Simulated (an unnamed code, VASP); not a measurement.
# La2O3 in two plane-wave programs

Wanted: the spread between two codes on one cell, functional and k mesh. The cell is taken from a series of runs on this material, whose earlier steps may have relaxed, scaled, displaced or heated it; both programs get it as it stands.

Method: plane waves, with VASP 6.6.1 beside it; LDA, in the unnamed code.

**1. The structure**

Symmetry: P-3m1, No. 164, trigonal system. The conventional cell has a = 3.883 Å, b = 3.883 Å, c = 5.951 Å, α = 90.00°, β = 90.00°, γ = 120.00°. Nearest to O lie 4 La at 2.33 to 2.40 Å. Nearest to O lie 6 La at 2.67 Å. Nearest to La lie 7 O at 2.33 to 2.67 Å. Farther neighbours and most contacts between anions are not listed.

Coordinates:

```cif
data_structure
_symmetry_space_group_name_H-M 'P-3m1'
_symmetry_Int_Tables_number 164
_cell_length_a 3.8831
_cell_length_b 3.8831
_cell_length_c 5.9507
_cell_angle_alpha 90.000
_cell_angle_beta 90.000
_cell_angle_gamma 120.000
_cell_volume 77.71
loop_
_atom_site_label
_atom_site_type_symbol
_atom_site_symmetry_multiplicity
_atom_site_Wyckoff_symbol
_atom_site_fract_x
_atom_site_fract_y
_atom_site_fract_z
_atom_site_occupancy
O1 O 2 d 0.66667 0.33333 0.35339 1
O2 O 1 a 0.00000 0.00000 0.00000 1
La1 La 2 d 0.66667 0.33333 0.75603 1
```

**2. VASP: zone-centre phonons, LDA**

Second derivatives magnify differences that forces hide, and they need a tight electronic threshold.

Lines of VASP's logs that name or quote its potential files are left out.

Contents of INCAR:

```
SYSTEM = La2O3
PREC = Accurate
ENCUT = 600
EDIFF = 1E-08
NELM = 200
ISMEAR = 0
SIGMA = 0.01
LREAL = .FALSE.
ALGO = Normal
GGA = PW92
NBANDS = 26
LASPH = .TRUE.
LORBIT = 11
LWAVE = .FALSE.
LCHARG = .FALSE.
ISIF = 2
IBRION = 8
LEPSILON = .TRUE.
GGA_COMPAT = .FALSE.
EFERMI = MIDGAP
LMAXMIX = 6
KPAR = 2
```

Contents of POSCAR:

```
La2O3
1.0
    3.8831065476      0.0000000000      0.0000000000
   -1.9415532738      3.3628689158      0.0000000000
    0.0000000000      0.0000000000      5.9507248157
O La
3 2
Direct
    0.6666666666      0.3333333332      0.3533887120
    0.3333333332      0.6666666666      0.6466112880
    0.9999999999      0.9999999999      0.0000000000
    0.6666666666      0.3333333332      0.7560294706
    0.3333333332      0.6666666666      0.2439705294
```

Contents of KPOINTS:

```
Automatic mesh
0
Gamma
9 9 4
0 0 0
```

Potentials, in the order of the species: O and La (LDA family, release 64).

Launch:

```sh
$ mpirun -np 2 vasp_std
```

Numbers of over 12 decimals in the logs are rounded to 6 here.

The log of the run:

```text
[banner, memory and clock lines left out]
running    2 mpi-ranks, on    1 nodes
 distrk:  each k-point on    1 cores,    2 groups
 distr:  one band on    1 cores,    1 groups

 POSCAR found type information on POSCAR O La
 POSCAR found :  2 types and       5 ions
|                                                                             |
|               ----> ADVICE to this user running VASP <----                  |
|                                                                             |
|     You enforced a specific xc type in the INCAR file but a different       |
|     [... a line on the potential file left out ...]
|     I HOPE YOU KNOW WHAT YOU ARE DOING!                                     |
|                                                                             |

 LDA part: xc-table for (Slater(with rela. corr.)+PW92), standard interpolation
 POSCAR, INCAR and KPOINTS ok, starting setup
 FFT: planning ... GRIDC
 FFT: planning ... GRID_SOFT
 FFT: planning ... GRID
 WAVECAR not read
 entering main loop
       N       E                     dE             d eps       ncg     rms          rms(c)
DAV:   1     0.477366769954E+03    0.47737E+03   -0.17066E+04  2340   0.266E+03
DAV:   2     0.897266777046E+02   -0.38764E+03   -0.37587E+03  3108   0.389E+02
DAV:   3    -0.343631062960E+02   -0.12409E+03   -0.12112E+03  3824   0.211E+02
DAV:   4    -0.505094283340E+02   -0.16146E+02   -0.16121E+02  3806   0.842E+01
DAV:   5    -0.515169387743E+02   -0.10075E+01   -0.10069E+01  3800   0.238E+01    0.149E+01
DAV:   6    -0.461447092014E+02    0.53722E+01   -0.48434E+01  3544   0.413E+01    0.780E+00
DAV:   7    -0.460183983406E+02    0.12631E+00   -0.54792E+00  4352   0.233E+01    0.359E+00
DAV:   8    -0.459395361579E+02    0.78862E-01   -0.61613E-01  3888   0.640E+00    0.122E+00
DAV:   9    -0.459202624146E+02    0.19274E-01   -0.89416E-02  3936   0.233E+00    0.368E-01
DAV:  10    -0.459210578754E+02   -0.79546E-03   -0.26639E-02  3816   0.114E+00    0.177E-01
DAV:  11    -0.459213184317E+02   -0.26056E-03   -0.80205E-03  4120   0.666E-01    0.125E-01
DAV:  12    -0.459211470349E+02    0.17140E-03   -0.26036E-03  3744   0.328E-01    0.382E-02
DAV:  13    -0.459211729045E+02   -0.25870E-04   -0.76615E-04  3984   0.186E-01    0.338E-02
DAV:  14    -0.459211528964E+02    0.20008E-04   -0.15058E-04  3936   0.110E-01    0.536E-03
DAV:  15    -0.459211538197E+02   -0.92324E-06   -0.92273E-06  3440   0.228E-02    0.261E-03
DAV:  16    -0.459211538766E+02   -0.56891E-07   -0.11412E-06  4392   0.865E-03    0.860E-04
DAV:  17    -0.459211538855E+02   -0.89308E-08   -0.95891E-08  3512   0.241E-03
   1 F= -.45921154E+02 E0= -.45921154E+02  d E =0.000000E+00
 Linear response reoptimize wavefunctions to high precision
DAV:   1    -0.459211538812E+02    0.42978E-08   -0.24704E-08  3440   0.153E-03
DAV:   2    -0.459211538815E+02   -0.27967E-09   -0.34576E-09  2344   0.695E-04
DAV:   3    -0.459211538816E+02   -0.13142E-09   -0.75508E-10  2256   0.509E-04
 Linear response G [H, r] |phi>, progress :
  Direction:   1
       N       E                     dE             d eps       ncg     rms
 LRF_COMMUTATOR internal error: the vector H(1)-e(1) S(1) |phi(0)> is not orthog
 onal to |phi(0)> (-1.592255382687237E-004,1.618150058391166E-014)
RMM:   1    -0.163615794400E+03   -0.16362E+03    0.54629E+02  3550   0.310E+02
 LRF_COMMUTATOR internal error: the vector H(1)-e(1) S(1) |phi(0)> is not orthog
 onal to |phi(0)> (-1.592255382687237E-004,1.618150058391166E-014)
RMM:   2    -0.126523185194E+03    0.37093E+02   -0.11749E+02  3748   0.106E+02
 LRF_COMMUTATOR internal error: the vector H(1)-e(1) S(1) |phi(0)> is not orthog
 onal to |phi(0)> (-1.592255382687237E-004,1.618150058391166E-014)
RMM:   3    -0.137651324657E+03   -0.11128E+02   -0.90188E+01  5280   0.377E+01
RMM:   4    -0.139609565985E+03   -0.19582E+01   -0.10416E+01  5712   0.149E+01
RMM:   5    -0.140323315767E+03   -0.71375E+00   -0.34379E+00  5803   0.717E+00
RMM:   6    -0.140595834503E+03   -0.27252E+00   -0.10862E+00  5820   0.432E+00
RMM:   7    -0.140674817038E+03   -0.78983E-01   -0.39238E-01  5713   0.248E+00
RMM:   8    -0.140705837017E+03   -0.31020E-01   -0.14675E-01  5561   0.159E+00
RMM:   9    -0.140717502996E+03   -0.11666E-01   -0.70866E-02  5428   0.101E+00
RMM:  10    -0.140722038520E+03   -0.45355E-02   -0.29334E-02  5331   0.695E-01
RMM:  11    -0.140723544050E+03   -0.15055E-02   -0.12525E-02  5170   0.508E-01
RMM:  12    -0.140724440258E+03   -0.89621E-03   -0.58933E-03  5034   0.396E-01
RMM:  13    -0.140724793014E+03   -0.35276E-03   -0.26593E-03  4922   0.323E-01
RMM:  14    -0.140724885674E+03   -0.92660E-04   -0.40071E-04  4918   0.282E-01
RMM:  15    -0.140725034834E+03   -0.14916E-03   -0.17158E-03  4895   0.260E-01
RMM:  16    -0.140725044816E+03   -0.99818E-05   -0.10789E-04  4914   0.249E-01
[...]
RMM:  22    -0.360348936758E+00    0.12462E-06   -0.19297E-06 11585   0.336E-03    0.120E-04
RMM:  23    -0.360348965056E+00   -0.28298E-07   -0.16881E-06 11655   0.336E-03    0.123E-04
RMM:  24    -0.360348990336E+00   -0.25281E-07   -0.15166E-06 11589   0.336E-03    0.126E-04
RMM:  25    -0.360348902158E+00    0.88178E-07   -0.13547E-06 11598   0.336E-03    0.134E-04
 first order change of Fermi-energy  -0.27875E-04
 force on displaced ion       3 direction 1 :  -2.857   0.000   0.000
[...]
RMM:   7    -0.369805777413E+00   -0.15483E-04   -0.21089E-05  5257   0.249E-02    0.358E-03
RMM:   8    -0.369810872260E+00   -0.50948E-05    0.14002E-05  5347   0.153E-02    0.143E-03
RMM:   9    -0.369811731957E+00   -0.85970E-06    0.13160E-05  5371   0.946E-03    0.430E-04
RMM:  10    -0.369813828071E+00   -0.20961E-05    0.89521E-06  5260   0.669E-03    0.399E-04
RMM:  11    -0.369814470468E+00   -0.64240E-06    0.62493E-06  5232   0.491E-03    0.146E-04
RMM:  12    -0.369813142526E+00    0.13279E-05    0.43124E-06  5097   0.422E-03    0.792E-05
RMM:  13    -0.369813589389E+00   -0.44686E-06    0.25316E-06  5017   0.356E-03    0.322E-05
RMM:  14    -0.369813587480E+00    0.19094E-08    0.14772E-06  4998   0.342E-03    0.383E-05
[...]
RMM:  24    -0.369813935113E+00    0.18797E-07    0.27291E-07  4983   0.295E-03    0.195E-05
RMM:  25    -0.369813875297E+00    0.59816E-07    0.16196E-07  4997   0.296E-03    0.978E-06
RMM:  26    -0.369813809067E+00    0.66229E-07    0.28530E-07  5018   0.296E-03    0.874E-06
RMM:  27    -0.369813794663E+00    0.14404E-07    0.16872E-07  5009   0.297E-03    0.602E-06
RMM:  28    -0.369813791947E+00    0.27160E-08    0.23223E-07  5037   0.297E-03    0.419E-06
RMM:  29    -0.369813790612E+00    0.13350E-08    0.15177E-07  5052   0.298E-03    0.484E-06
RMM:  30    -0.369813791800E+00   -0.11882E-08    0.22743E-07  5085   0.298E-03    0.626E-06
RMM:  31    -0.369813797083E+00   -0.52826E-08    0.59062E-08  5127   0.298E-03    0.667E-06
 first order change of Fermi-energy  -0.76749E-04
 force on displaced ion       3 direction 3 :   0.000  -0.000  -5.921
 Born effective charge ion    3 direction 3 :   0.000   0.000  -2.575
 Linear response progress:
  Degree of freedom:   5/  6
       N       E                     dE             d eps       ncg     rms          rms(c)
RMM:   1    -0.218552189313E+00   -0.21855E+00   -0.17232E+00 12170   0.425E+01
RMM:   2    -0.245375747202E+00   -0.26824E-01   -0.84964E-02 14260   0.265E+00    0.152E-01
RMM:   3    -0.250057396117E+00   -0.46816E-02   -0.32485E-02 20354   0.844E-01    0.104E-01
RMM:   4    -0.250926747670E+00   -0.86935E-03   -0.53267E-03 22166   0.335E-01    0.793E-02
RMM:   5    -0.252188999013E+00   -0.12623E-02   -0.16491E-03 20639   0.238E-01    0.147E-02
RMM:   6    -0.252410179086E+00   -0.22118E-03   -0.99547E-04 23519   0.125E-01    0.107E-02
RMM:   7    -0.252424481928E+00   -0.14303E-04   -0.39690E-04 22813   0.812E-02    0.979E-03
RMM:   8    -0.252554908731E+00   -0.13043E-03   -0.19561E-04 23033   0.508E-02    0.371E-03
RMM:   9    -0.252614892441E+00   -0.59984E-04   -0.13260E-04 21904   0.365E-02    0.314E-03
RMM:  10    -0.252655569680E+00   -0.40677E-04   -0.18644E-04 22530   0.257E-02    0.188E-03
RMM:  11    -0.252697277530E+00   -0.41708E-04   -0.20072E-04 21341   0.205E-02    0.975E-04
RMM:  12    -0.252679643240E+00    0.17634E-04   -0.17728E-04 21778   0.151E-02    0.669E-04
RMM:  13    -0.252684454182E+00   -0.48109E-05   -0.15833E-04 20809   0.127E-02    0.714E-04
RMM:  14    -0.252689705777E+00   -0.52516E-05   -0.14229E-04 20945   0.106E-02    0.617E-04
[...]
RMM:  27    -0.252709982569E+00    0.12412E-07   -0.32967E-05 19076   0.640E-03    0.891E-05
RMM:  28    -0.252709837516E+00    0.14505E-06   -0.29965E-05 19183   0.638E-03    0.121E-04
RMM:  29    -0.252709854169E+00   -0.16653E-07   -0.27134E-05 19147   0.638E-03    0.137E-04
RMM:  30    -0.252709891262E+00   -0.37093E-07   -0.24753E-05 19305   0.637E-03    0.147E-04
RMM:  31    -0.252709890109E+00    0.11528E-08   -0.22446E-05 19300   0.637E-03    0.159E-04
RMM:  32    -0.252709887850E+00    0.22588E-08   -0.20661E-05 19450   0.638E-03    0.168E-04
RMM:  33    -0.252709878409E+00    0.94418E-08   -0.18584E-05 19452   0.638E-03    0.177E-04
RMM:  34    -0.252709903338E+00   -0.24929E-07   -0.17152E-05 19623   0.638E-03    0.181E-04
 first order change of Fermi-energy   0.14673E-04
 force on displaced ion       4 direction 1 :  -6.899   0.000   0.001
 Born effective charge ion    4 direction 1 :   4.229   0.000  -0.000
 Linear response progress:
  Degree of freedom:   6/  6
       N       E                     dE             d eps       ncg     rms          rms(c)
RMM:   1    -0.274974330839E+00   -0.27497E+00   -0.14988E+00  3112   0.405E+01
RMM:   2    -0.301554999287E+00   -0.26581E-01   -0.89593E-02  3613   0.290E+00    0.154E-01
RMM:   3    -0.306775575267E+00   -0.52206E-02   -0.36586E-02  4772   0.954E-01    0.119E-01
RMM:   4    -0.307700160573E+00   -0.92459E-03   -0.55213E-03  5417   0.365E-01    0.944E-02
RMM:   5    -0.308923500310E+00   -0.12233E-02   -0.23056E-03  4539   0.325E-01    0.304E-02
RMM:   6    -0.309127957018E+00   -0.20446E-03   -0.11919E-03  5820   0.142E-01    0.194E-02
RMM:   7    -0.309353211122E+00   -0.22525E-03   -0.47301E-04  5559   0.105E-01    0.176E-02
RMM:   8    -0.309409001237E+00   -0.55790E-04   -0.19865E-04  5541   0.688E-02    0.102E-02
RMM:   9    -0.309478712322E+00   -0.69711E-04   -0.10605E-04  5761   0.396E-02    0.662E-03
RMM:  10    -0.309560677599E+00   -0.81965E-04   -0.36875E-05  5354   0.311E-02    0.308E-03
RMM:  11    -0.309580811338E+00   -0.20134E-04   -0.28290E-05  5562   0.209E-02    0.119E-03
RMM:  12    -0.309601521041E+00   -0.20710E-04   -0.11809E-05  5491   0.153E-02    0.435E-04
RMM:  13    -0.309599713371E+00    0.18077E-05   -0.12296E-05  5366   0.121E-02    0.664E-04
RMM:  14    -0.309606566815E+00   -0.68534E-05   -0.82032E-06  5216   0.103E-02    0.250E-04
[...]
RMM:  18    -0.309607318278E+00   -0.91022E-06   -0.21478E-06  4977   0.728E-03    0.267E-04
RMM:  19    -0.309607076415E+00    0.24186E-06   -0.27181E-06  5165   0.703E-03    0.360E-04
RMM:  20    -0.309607366142E+00   -0.28973E-06   -0.12517E-06  4955   0.689E-03    0.358E-04
RMM:  21    -0.309607258485E+00    0.10766E-06   -0.21253E-06  5093   0.673E-03    0.424E-04
RMM:  22    -0.309610045041E+00   -0.27866E-05   -0.14286E-06  4957   0.670E-03    0.164E-04
RMM:  23    -0.309610225425E+00   -0.18038E-06   -0.92932E-07  5023   0.667E-03    0.164E-04
RMM:  24    -0.309610576211E+00   -0.35079E-06   -0.17887E-06  5017   0.660E-03    0.154E-04
RMM:  25    -0.309610812489E+00   -0.23628E-06   -0.19860E-06  5009   0.666E-03    0.147E-04
 first order change of Fermi-energy   0.21350E+00
 force on displaced ion       4 direction 3 :   0.000   0.000 -13.662
 Born effective charge ion    4 direction 3 :   0.000   0.000   3.877
 Born effective charges drift removed
 Linear response finished
```

[end of part 1 of 3]

[Lines on the potential files, build, host, timing and source positions are cut from VASP's logs without a mark.]

[Logs are printed without paths, hosts, clocks, repeated set-up lines and the standing remarks that a program may print on its own settings, such as how far it seeks lower states.]

[Hosts, paths, dates, database ids (printed as entryN), source tags and the programs' standing remarks are cut or masked in the printed files.]

[VASP runs that did not converge can be left out without a line of their own.]
